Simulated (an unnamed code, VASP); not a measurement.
# ScAl: VASP beside the unnamed code

One calculation is typed for both programs; each brings its own data sets. How far apart do they land? The cell is taken from a series of runs on this material, whose earlier steps may have relaxed, scaled, displaced or heated it; both programs get it as it stands.

Main program and level: unnamed code; plane waves, with VASP 6.6.1 beside it; PBEsol.

## (1) The starting structure

Symmetry: Pm-3m, No. 221, cubic system. Conventional cell: a = 3.311 Å, b = 3.311 Å, c = 3.311 Å, α = 90.00°, β = 90.00°, γ = 90.00°. Sc has 8 Al at 2.87 Å nearest. Nearest to Al lie 8 Sc at 2.87 Å. Farther neighbours are not listed.

## (2) VASP: zone-centre phonons, PBEsol

Second derivatives magnify differences that forces hide, and they need a tight electronic threshold.

Lines of VASP's logs that name or quote its potential files are left out.

Contents of INCAR:

```
SYSTEM = ScAl
PREC = Accurate
ENCUT = 500
EDIFF = 1E-08
NELM = 120
ISMEAR = 1
SIGMA = 0.2
LREAL = .FALSE.
ALGO = Normal
GGA = PS
NBANDS = 13
LASPH = .TRUE.
LORBIT = 11
LWAVE = .FALSE.
LCHARG = .FALSE.
ISIF = 2
IBRION = 8
GGA_COMPAT = .FALSE.
KPAR = 2
```

Contents of POSCAR:

```
ScAl
1.0
    3.3106638013      0.0000000000      0.0000000000
    0.0000000000      3.3106638013      0.0000000000
    0.0000000000      0.0000000000      3.3106638013
Sc Al
1 1
Direct
    0.5000000000      0.5000000000      0.5000000000
    0.0000000000      0.0000000000      0.0000000000
```

Contents of KPOINTS:

```
Automatic mesh
0
Gamma
12 12 12
0 0 0
```

Potentials, in the order of the species: Sc_sv and Al (PBE family, release 64).

Command:

```sh
mpirun -np 2 vasp_std
```

Numbers of over 12 decimals in the logs are rounded to 6 here.

The log of the run:

```text
[banner, memory and clock lines left out]
running    2 mpi-ranks, on    1 nodes
 distrk:  each k-point on    1 cores,    2 groups
 distr:  one band on    1 cores,    1 groups

 POSCAR found type information on POSCAR ScAl
 POSCAR found :  2 types and       2 ions
|                                                                             |
|               ----> ADVICE to this user running VASP <----                  |
|                                                                             |
|     You enforced a specific xc type in the INCAR file but a different       |
|     [... a line on the potential file left out ...]
|     I HOPE YOU KNOW WHAT YOU ARE DOING!                                     |
|                                                                             |

 LDA part: xc-table for (Slater+PW92), standard interpolation
 POSCAR, INCAR and KPOINTS ok, starting setup
 FFT: planning ... GRIDC
 FFT: planning ... GRID_SOFT
 FFT: planning ... GRID
 WAVECAR not read
 entering main loop
       N       E                     dE             d eps       ncg     rms          rms(c)
DAV:   1     0.123902432094E+03    0.12390E+03   -0.66155E+03  2248   0.987E+02
DAV:   2    -0.948509312788E+01   -0.13339E+03   -0.13014E+03  2224   0.343E+02
DAV:   3    -0.126841459890E+02   -0.31991E+01   -0.30840E+01  3302   0.640E+01
DAV:   4    -0.127569598880E+02   -0.72814E-01   -0.72731E-01  2777   0.790E+00
DAV:   5    -0.127592526784E+02   -0.22928E-02   -0.22925E-02  3187   0.126E+00    0.815E+00
DAV:   6    -0.116734944381E+02    0.10858E+01   -0.25078E+00  3513   0.215E+01    0.243E+00
DAV:   7    -0.116262900111E+02    0.47204E-01   -0.98033E-02  3616   0.334E+00    0.101E+00
DAV:   8    -0.116125819860E+02    0.13708E-01   -0.96236E-03  2582   0.971E-01    0.218E-01
DAV:   9    -0.116122222785E+02    0.35971E-03   -0.58185E-04  3559   0.339E-01    0.119E-01
DAV:  10    -0.116122143027E+02    0.79758E-05   -0.48030E-05  3504   0.699E-02    0.152E-02
DAV:  11    -0.116122143434E+02   -0.40626E-07   -0.50846E-06  3491   0.312E-02    0.714E-03
DAV:  12    -0.116122139826E+02    0.36072E-06   -0.12868E-06  3293   0.186E-02    0.162E-03
DAV:  13    -0.116122139607E+02    0.21966E-07   -0.19219E-08  2653   0.181E-03    0.415E-04
DAV:  14    -0.116122139532E+02    0.75017E-08   -0.14534E-09  1197   0.465E-04
   1 F= -.11612214E+02 E0= -.11612511E+02  d E =0.890753E-03
 Linear response reoptimize wavefunctions to high precision
DAV:   1    -0.116122139486E+02    0.45704E-08   -0.69757E-10  1609   0.250E-04
DAV:   2    -0.116122139486E+02   -0.54570E-11   -0.46758E-11  1182   0.846E-05
 Linear response DOF=           2
 Linear response progress:
  Degree of freedom:   1/  2
       N       E                     dE             d eps       ncg     rms          rms(c)
RMM:   1    -0.752580795164E+00   -0.75258E+00   -0.66539E+01  5306   0.206E+02
RMM:   2    -0.747536246931E+00    0.50445E-02   -0.12949E-01  7033   0.492E+00    0.143E-01
RMM:   3    -0.748383591951E+00   -0.84735E-03   -0.22135E-02  7947   0.154E+00    0.432E-02
RMM:   4    -0.747444745858E+00    0.93885E-03   -0.22209E-03  9388   0.492E-01    0.274E-02
RMM:   5    -0.747441099240E+00    0.36466E-05   -0.54906E-04  9667   0.171E-01    0.127E-02
RMM:   6    -0.747486123930E+00   -0.45025E-04   -0.30593E-05  9528   0.508E-02    0.106E-02
RMM:   7    -0.747602543021E+00   -0.11642E-03   -0.60680E-06  9250   0.194E-02    0.493E-03
RMM:   8    -0.747705616128E+00   -0.10307E-03   -0.84227E-07  9183   0.830E-03    0.106E-03
RMM:   9    -0.747696992212E+00    0.86239E-05   -0.21129E-07  9957   0.289E-03    0.533E-04
RMM:  10    -0.747688954878E+00    0.80373E-05   -0.50641E-08  9153   0.135E-03    0.118E-04
RMM:  11    -0.747690819389E+00   -0.18645E-05   -0.13535E-08 10041   0.596E-04    0.254E-05
RMM:  12    -0.747691440085E+00   -0.62070E-06   -0.89989E-09  9709   0.226E-04    0.685E-06
RMM:  13    -0.747691373241E+00    0.66843E-07   -0.17772E-08  9750   0.119E-04    0.223E-06
RMM:  14    -0.747691343613E+00    0.29629E-07   -0.12560E-08  9686   0.679E-05    0.119E-06
RMM:  15    -0.747691346210E+00   -0.25977E-08   -0.94707E-09  8078   0.463E-05    0.135E-06
 first order change of Fermi-energy   0.80726E-03
 force on displaced ion       1 direction 1 :  -5.789   0.000  -0.000
 Linear response progress:
  Degree of freedom:   2/  2
       N       E                     dE             d eps       ncg     rms          rms(c)
RMM:   1    -0.606408954169E-02   -0.60641E-02    0.23990E-03 10210   0.146E+00
RMM:   2    -0.603918526895E-02    0.24904E-04   -0.32926E-04  7338   0.221E-01    0.515E-02
RMM:   3    -0.609803418489E-02   -0.58849E-04   -0.22195E-04  8984   0.932E-02    0.256E-02
RMM:   4    -0.621227257117E-02   -0.11424E-03   -0.46553E-05  8695   0.551E-02    0.751E-03
RMM:   5    -0.622855994034E-02   -0.16287E-04   -0.51128E-06  9259   0.209E-02    0.375E-03
RMM:   6    -0.622823569222E-02    0.32425E-06   -0.47238E-07  9226   0.526E-03    0.132E-03
RMM:   7    -0.622882754659E-02   -0.59185E-06   -0.63259E-08  9216   0.225E-03    0.606E-04
RMM:   8    -0.622892389543E-02   -0.96349E-07   -0.87625E-09  9486   0.654E-04    0.286E-04
RMM:   9    -0.622895967236E-02   -0.35777E-07   -0.12433E-09  9338   0.264E-04    0.871E-06
RMM:  10    -0.622894811523E-02    0.11557E-07   -0.20004E-10  9110   0.100E-04    0.366E-05
RMM:  11    -0.622894591460E-02    0.22006E-08   -0.46751E-11  9529   0.404E-05    0.745E-06
 first order change of Fermi-energy   0.90570E-04
 force on displaced ion       2 direction 1 :  -5.790  -0.000   0.000
 Linear response finished
```

OUTCAR, selected parts (step 2):

```text
ion  position               nearest neighbor table
   1  0.500  0.500  0.500-   2 2.87   2 2.87   2 2.87   2 2.87   2 2.87   2 2.87   2 2.87   2 2.87

  LATTYP: Found a simple cubic cell.
 ALAT       =     3.3106638013

 Subroutine GETGRP returns: Found 48 space group operations
 (whereof 48 operations were pure point group operations)

The static configuration has the point symmetry O_h .

 Found     84 irreducible k-points:

   k-points           NKPTS =     84   k-points in BZ     NKDIM =     84   number of bands    NBANDS=     13

   dimension x,y,z NGX =    24 NGY =   24 NGZ =   24
   dimension x,y,z NGXF=    48 NGYF=   48 NGZF=   48

   ENCUT  =  500.0 eV  36.75 Ry    6.06 a.u.   6.04  6.04  6.04*2*pi/ulx,y,z

   NELECT =      14.0000    total number of electrons

 k-points in reciprocal lattice and weights: Automatic mesh
   0.00000000  0.00000000  0.00000000       0.001
   0.08333333  0.00000000  0.00000000       0.003
   0.16666667  0.00000000  0.00000000       0.003
   0.25000000  0.00000000  0.00000000       0.003
   0.33333333  0.00000000  0.00000000       0.003
   0.41666667  0.00000000  0.00000000       0.003
   0.50000000  0.00000000  0.00000000       0.002
   0.08333333  0.08333333  0.00000000       0.007
   0.16666667  0.08333333  0.00000000       0.014
[...]
0.50000000  0.50000000  0.41666667       0.003
   0.50000000  0.50000000  0.50000000       0.001

 average (electrostatic) potential at core
       1 -44.1213       2 -73.4412

  Total        0.6318033      0.6318033      0.6318033     -0.0000000     -0.0000000     -0.0000000
  in kB       27.8963416     27.8963416     27.8963416     -0.0000000     -0.0000000     -0.0000000
  external PRESSURE =      27.8963416 kB  Pullay stress =       0.0000000 kB

  energy-cutoff  :      500.00
  volume of cell :       36.29
      direct lattice vectors                 reciprocal lattice vectors
     3.310663801  0.000000000  0.000000000     0.302054228  0.000000000  0.000000000
     0.000000000  3.310663801  0.000000000     0.000000000  0.302054228  0.000000000
     0.000000000  0.000000000  3.310663801     0.000000000  0.000000000  0.302054228

 POSITION                                       TOTAL-FORCE (eV/Angst)
 -----------------------------------------------------------------------------------
      1.65533      1.65533      1.65533         0.000000      0.000000      0.000000
      0.00000      0.00000      0.00000         0.000000      0.000000      0.000000
 -----------------------------------------------------------------------------------
    total drift:                                0.000000     -0.000000     -0.000000

 Eigenvectors and eigenvalues of the dynamical matrix
 ----------------------------------------------------

   1 f  =    9.160734 THz    57.558592 2PiTHz  305.569209 cm-1    37.885736 meV
             X         Y         Z           dx          dy          dz
      1.655332  1.655332  1.655332    -0.612399   -0.000000   -0.000000
      0.000000  0.000000  0.000000     0.790549   -0.000000   -0.000000

   2 f  =    9.160734 THz    57.558592 2PiTHz  305.569209 cm-1    37.885736 meV
             X         Y         Z           dx          dy          dz
      1.655332  1.655332  1.655332     0.000000    0.612399   -0.000000
      0.000000  0.000000  0.000000    -0.000000   -0.790549    0.000000

   3 f  =    9.160734 THz    57.558592 2PiTHz  305.569209 cm-1    37.885736 meV
             X         Y         Z           dx          dy          dz
      1.655332  1.655332  1.655332     0.000000    0.000000   -0.612399
      0.000000  0.000000  0.000000     0.000000    0.000000    0.790549

   4 f/i=    0.000300 THz     0.001888 2PiTHz    0.010021 cm-1     0.001242 meV
             X         Y         Z           dx          dy          dz
      1.655332  1.655332  1.655332    -0.092965   -0.720304    0.312230
      0.000000  0.000000  0.000000    -0.072015   -0.557983    0.241869

   5 f/i=    0.000300 THz     0.001888 2PiTHz    0.010021 cm-1     0.001242 meV
             X         Y         Z           dx          dy          dz
      1.655332  1.655332  1.655332     0.785063   -0.084968    0.037730
      0.000000  0.000000  0.000000     0.608150   -0.065821    0.029228

   6 f/i=    0.000300 THz     0.001888 2PiTHz    0.010021 cm-1     0.001242 meV
             X         Y         Z           dx          dy          dz
      1.655332  1.655332  1.655332     0.000819   -0.314501   -0.725297
      0.000000  0.000000  0.000000     0.000635   -0.243628   -0.561852

 ELASTIC MODULI CONTR FROM IONIC RELAXATION (kBar)
 Direction    XX          YY          ZZ          XY          YZ          ZX
 --------------------------------------------------------------------------------
 XX           0.0000      0.0000      0.0000      0.0000      0.0000      0.0000
 YY           0.0000      0.0000      0.0000      0.0000      0.0000      0.0000
 ZZ           0.0000      0.0000      0.0000      0.0000      0.0000      0.0000
 XY           0.0000      0.0000      0.0000      0.0000      0.0000      0.0000
 YZ           0.0000      0.0000      0.0000      0.0000      0.0000      0.0000
 ZX           0.0000      0.0000      0.0000      0.0000      0.0000      0.0000
 --------------------------------------------------------------------------------
```

(Part 1 of 2 ends here.)

[Lines on the potential files, build, host, timing and source positions are cut from VASP's logs without a mark.]

[Logs are printed without paths, hosts, clocks, repeated set-up lines and the standing remarks that a program may print on its own settings, such as how far it seeks lower states.]

[Hosts, paths, dates, database ids (printed as entryN), source tags and the programs' standing remarks are cut or masked in the printed files.]

[VASP runs that did not converge can be left out without a line of their own.]
